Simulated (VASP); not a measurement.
# La3Zn (I4/mmm) in VASP: single point with PBEsol

Aim: the single point of La3Zn with PBEsol.

Everything below comes from runs of VASP 6.6.1. Logs are shortened: lines on timing, memory, paths and dates and some standing lists are left out, and cuts for length are marked.

### Step 1. The cell of the first run

Symmetry: I4/mmm, No. 139, tetragonal system. The conventional cell has a = 4.875 Å, b = 4.875 Å, c = 10.177 Å, α = 90.00°, β = 90.00°, γ = 90.00°. Within 4.5 Å of La (site symmetry -4m2) lie 8 La at 3.45 to 3.52 Å and 4 Zn at 3.52 Å. La (site symmetry 4/mmm) has 4 Zn at 3.45 Å and 8 La at 3.52 Å within 4.5 Å. Zn (site symmetry 4/mmm) has 12 La at 3.45 to 3.52 Å within 4.5 Å.

### Step 2. Single point, PBEsol

Input file INCAR:

```
PREC = Accurate
ENCUT = 500
EDIFF = 1E-6
ISMEAR = 0
SIGMA = 0.1
LREAL = F
LASPH = T
NELM = 200
ALGO = Normal
ISIF = 2
LWAVE = F
LCHARG = T
GGA = PS
LELF = T
LVHAR = T
NBANDS = 30
GGA_COMPAT = F
LMAXMIX = 6
```

Input file KPOINTS:

```
regular mesh
0
Gamma
  6 6 6
```

Input file POSCAR:

```
La3Zn
1.0
   -2.4376150000      2.4376150000      5.0887240000
    2.4376150000     -2.4376150000      5.0887240000
    2.4376150000      2.4376150000     -5.0887240000
La Zn
3 1
Direct
    0.7500000000      0.2500000000      0.5000000000
    0.2500000000      0.7500000000      0.5000000000
    0.5000000000      0.5000000000      0.0000000000
    0.0000000000      0.0000000000      0.0000000000
```

Potentials or basis: VASP PAW PBE potentials, release 64 (La, Zn).

Launch:

```
$ cat potpaw_PBE.64/La/POTCAR potpaw_PBE.64/Zn/POTCAR > POTCAR
$ mpirun -np 1 vasp_std > vasp.out
```

OUTCAR:

```text
PREC = Accurate
   ENCUT = 500
   EDIFF = 1E-6
   ISMEAR = 0
   LREAL = F
   LASPH = T
   NELM = 200
   ISIF = 2
   GGA = PS

 ion  position               nearest neighbor table
   1  0.750  0.250  0.500-   2 3.45   2 3.45   2 3.45   2 3.45   3 3.52   3 3.52   3 3.52   3 3.52

   2  0.250  0.750  0.500-   1 3.45   1 3.45   1 3.45   1 3.45   3 3.52   3 3.52   3 3.52   3 3.52

   3  0.500  0.500  0.000-   2 3.52   1 3.52   1 3.52   2 3.52   1 3.52   2 3.52   2 3.52   1 3.52

   4  0.000  0.000  0.000-

  LATTYP: Found a body centered tetragonal cell.
 ALAT       =     4.8752300000
 C/A-ratio  =     2.0875831499

  Lattice vectors:

 A1 = (  -2.4376150000,   2.4376150000,   5.0887240000)
 A2 = (   2.4376150000,  -2.4376150000,   5.0887240000)
 A3 = (   2.4376150000,   2.4376150000,  -5.0887240000)

Analysis of symmetry for initial positions (statically):
=====================================================================
 Subroutine PRICEL returns:
 Original cell was already a primitive cell.

 Routine SETGRP: Setting up the symmetry group for a
 body centered tetragonal supercell.

 Subroutine GETGRP returns: Found 16 space group operations
 (whereof 16 operations were pure point group operations)
 out of a pool of 16 trial point group operations.

The static configuration has the point symmetry D_4h.

Analysis of symmetry for dynamics (positions and initial velocities):
=====================================================================
 Subroutine PRICEL returns:
 Original cell was already a primitive cell.

 Routine SETGRP: Setting up the symmetry group for a
 body centered tetragonal supercell.

 Subroutine GETGRP returns: Found 16 space group operations
 (whereof 16 operations were pure point group operations)
 out of a pool of 16 trial point group operations.

The dynamic configuration has the point symmetry D_4h.

 Subroutine INISYM returns: Found 16 space group operations
 (whereof 16 operations are pure point group operations),
 and found     1 'primitive' translations

----------------------------------------------------------------------------------------

                                     Primitive cell

  volume of cell :     120.9481
[... 88 lines left out ...]
   LNONCOLLINEAR =      F non collinear calculations
   LSORBIT =      F    spin-orbit coupling
   LASPH  =      T    aspherical Exc in radial PAW
   ENCUT  =  500.0 eV  36.75 Ry    6.06 a.u.  11.21 11.21 11.21*2*pi/ulx,y,z
   NELM   =    200;   NELMIN=  2; NELMDL= -5     # of ELM steps
   EDIFF  = 0.1E-05   stopping-criterion for ELM
   LREAL  =      F    real-space projection
   EDIFFG = 0.1E-04   stopping-criterion for IOM
   NSW    =      0    number of steps for IOM
   IBRION =     -1    ionic relax: 0-MD 1-quasi-New 2-CG
   NFREE  =      0    steps in history (QN), initial steepest desc. (CG)
   ISIF   =      2    stress and relaxation
   ISYM   =      2    0-nonsym 1-usesym 2-fastsym
   POTIM  = 0.5000    time-step for ionic-motion
   TEBEG  =    0.0;   TEEND  =   0.0 temperature during run
   PSTRESS=    0.0 pullay stress
   NELECT =      45.0000    total number of electrons
   NUPDOWN=      -1.0000    fix difference up-down
   EMIN   =  10.00;   EMAX   =-10.00  energy-range for DOS
   EFERMI =   0.00;   METHOD = LEGACY
   ISMEAR =     0;   SIGMA  =   0.10  broadening in eV -4-tet -1-fermi 0-gaus
   EFERMI_NEDOS =   21; number of points for ismear=-14 and -15
   IALGO  =     38    algorithm
   IMIX   =      4    mixing-type and parameters
     AMIX     =   0.40;   BMIX     =  1.00
     AMIX_MAG =   1.60;   BMIX_MAG =  1.00
  volume/ion in A,a.u.               =      30.24       204.05
  Fermi-wavevector in a.u.,A,eV,Ry     =   1.177459  2.225076 18.863264  1.386411
  Thomas-Fermi vector in A             =   2.313806
   LORBIT       =      0    0 simple, 1 ext, 2 COOP (PROOUT), +10 PAW based schemes
   GGA     = PS    functional components
   LHFCALC =     F    Hartree Fock is set to
   AEXX    =    0.0000 exact exchange contribution
   IVDW    =     0    specifies the selected vdW correction
   LEPSILON=     F    determine dielectric tensor
   LRPA    =     F    only Hartree local field effects (RPA)
 non-spin polarized calculation
 Gauss-broadening in eV      SIGMA  =   0.10
  energy-cutoff  :      500.00
  volume of cell :      120.95
 maximum number of plane-waves:      3096
 NGX is ok and might be reduce to    48
   NGX = 23   NGY = 23   NGZ = 23

 number of electron      44.9999992 magnetization

 Free energy of the ion-electron system (eV)
  ---------------------------------------------------
  ext. energy  EPLUGINS =         0.00000000
  ---------------------------------------------------
  free energy    TOTEN  =       -17.84459530 eV

  energy without entropy =      -17.81599601  energy(sigma->0) =      -17.83029565

 E-fermi :   7.3417     XC(G=0): -10.1248

 val. band max:        7.3410318808   @ k =   0.1667   0.1667   0.1667
 cond. band min:       7.3622586045   @ k =   0.5000   0.5000   0.3333
 fundamental gap:      0.0212267237
 Fermi energy:         7.3417407996

 k-point     1 :       0.0000    0.0000    0.0000
  band No.  band energies     occupation
      1     -25.4278      2.00000
      2     -25.0490      2.00000
      3     -24.9600      2.00000
      4      -9.7948      2.00000
      5      -9.5166      2.00000
      6      -9.5166      2.00000
[... 781 lines left out ...]
     29       9.2710      0.00000
     30       9.3286      0.00000

 [... further k-points ...]

------------------------ aborting loop because EDIFF is reached ----------------------------------------

  FORCE on cell =-STRESS in cart. coord.  units (eV):
  Direction    XX          YY          ZZ          XY          YZ          ZX
  --------------------------------------------------------------------------------------
  -------------------------------------------------------------------------------------
  Total       -1.8941730     -1.8941730     -2.0898192      0.0000000      0.0000000      0.0000000
  in kB      -25.0917586    -25.0917586    -27.6834483      0.0000000      0.0000000      0.0000000
  external PRESSURE =     -25.9556552 kB  Pullay stress =       0.0000000 kB

 VOLUME and BASIS-vectors are now :
 -----------------------------------------------------------------------------
  energy-cutoff  :      500.00
  volume of cell :      120.95
      direct lattice vectors                 reciprocal lattice vectors
    -2.437615000  2.437615000  5.088724000     0.000000000  0.205118528  0.098256459
     2.437615000 -2.437615000  5.088724000     0.205118528  0.000000000  0.098256459
     2.437615000  2.437615000 -5.088724000     0.205118528  0.205118528  0.000000000

 POSITION                                       TOTAL-FORCE (eV/Angst)
 -----------------------------------------------------------------------------------
      0.00000      2.43762      2.54436         0.000000      0.000000      0.000000
      2.43762      0.00000      2.54436        -0.000000     -0.000000      0.000000
      0.00000      0.00000      5.08872         0.000000      0.000000     -0.000000
      0.00000      0.00000      0.00000         0.000000      0.000000     -0.000000
 -----------------------------------------------------------------------------------
    total drift:                                0.000000     -0.000000      0.000000

  FREE ENERGIE OF THE ION-ELECTRON SYSTEM (eV)
  ---------------------------------------------------
  free  energy   TOTEN  =       -17.8445953028 eV

  energy  without entropy=      -17.8159960052  energy(sigma->0) =      -17.83029565
```

OSZICAR:

```text
N       E                     dE             d eps       ncg     rms          rms(c)
DAV:   1     0.510788215465E+03    0.51079E+03   -0.15913E+04  1800   0.213E+03
DAV:   2     0.100448507203E+03   -0.41034E+03   -0.39897E+03  2696   0.395E+02
DAV:   3    -0.496829499200E+01   -0.10542E+03   -0.10310E+03  2808   0.234E+02
DAV:   4    -0.168178764983E+02   -0.11850E+02   -0.11378E+02  3376   0.832E+01
DAV:   5    -0.184643324765E+02   -0.16465E+01   -0.15851E+01  3560   0.297E+01    0.599E+00
DAV:   6    -0.178461175886E+02    0.61821E+00   -0.80288E+00  2928   0.256E+01    0.341E+00
DAV:   7    -0.178533664445E+02   -0.72489E-02   -0.13252E+00  3280   0.116E+01    0.149E+00
DAV:   8    -0.178463766105E+02    0.69898E-02   -0.12602E-01  3512   0.277E+00    0.565E-01
DAV:   9    -0.178445735165E+02    0.18031E-02   -0.17876E-02  3520   0.107E+00    0.234E-01
DAV:  10    -0.178443932520E+02    0.18026E-03   -0.31500E-03  3248   0.421E-01    0.809E-02
DAV:  11    -0.178444991693E+02   -0.10592E-03   -0.74447E-04  3568   0.211E-01    0.487E-02
DAV:  12    -0.178445814481E+02   -0.82279E-04   -0.40087E-04  3408   0.119E-01    0.137E-02
DAV:  13    -0.178445852255E+02   -0.37774E-05   -0.50167E-05  3064   0.524E-02    0.129E-02
DAV:  14    -0.178445950595E+02   -0.98340E-05   -0.71684E-05  2656   0.512E-02    0.550E-03
DAV:  15    -0.178445947266E+02    0.33295E-06   -0.10956E-05  2864   0.266E-02    0.353E-03
DAV:  16    -0.178445953028E+02   -0.57622E-06   -0.22023E-06  2112   0.132E-02
   1 F= -.17844595E+02 E0= -.17830296E+02  d E =-.285993E-01
```

stdout:

```text
POSCAR found type information on POSCAR LaZn
 POSCAR found :  2 types and       4 ions
 scaLAPACK will be used
 -----------------------------------------------------------------------------
|                                                                             |
|                                                                             |
|     You enforced a specific xc type in the INCAR file but a different       |
|     I HOPE YOU KNOW WHAT YOU ARE DOING!                                     |
|                                                                             |
 -----------------------------------------------------------------------------

 LDA part: xc-table for (Slater+PW92), standard interpolation
 POSCAR, INCAR and KPOINTS ok, starting setup
 FFT: planning ... GRIDC
 FFT: planning ... GRID_SOFT
 FFT: planning ... GRID
 WAVECAR not read
 entering main loop
```

Wall time 6.7 min (1 thread of AMD EPYC 7R43 (Zen 3), shared host); peak memory 0.35 GiB.

Results:

```yaml
Free_energy: -17.8446 eV
Pressure: -2.6 GPa
Band_gap_on_the_k_mesh: zero (an odd number of electrons rules out a gap without spin polarisation)
```

Levels at points of the mesh, in eV from the Fermi level:
```csv
k point,band 19,band 20,band 21,band 22,band 23,band 24,band 25,band 26,band 27,band 28
"(0.00, 0.00, 0.00)",-1.83,-1.71,-0.85,-0.21,-0.21,0.71,1.10,1.10,1.39,1.59
"(0.50, 0.00, 0.00)",-1.69,-0.86,-0.81,-0.51,0.42,0.64,1.07,1.09,1.21,1.38
"(0.50, 0.50, 0.00)",-0.92,-0.71,-0.61,-0.09,0.10,0.89,0.96,1.39,1.39,1.47
"(0.50, 0.50, 0.50)",-1.81,-1.61,-0.82,-0.82,-0.76,-0.63,0.84,1.23,1.23,1.26
```

Caveat: the PAW data sets were made with another functional, which shifts forces and pressure a little; spin-orbit coupling is left out, which moves the levels of the heavy elements.
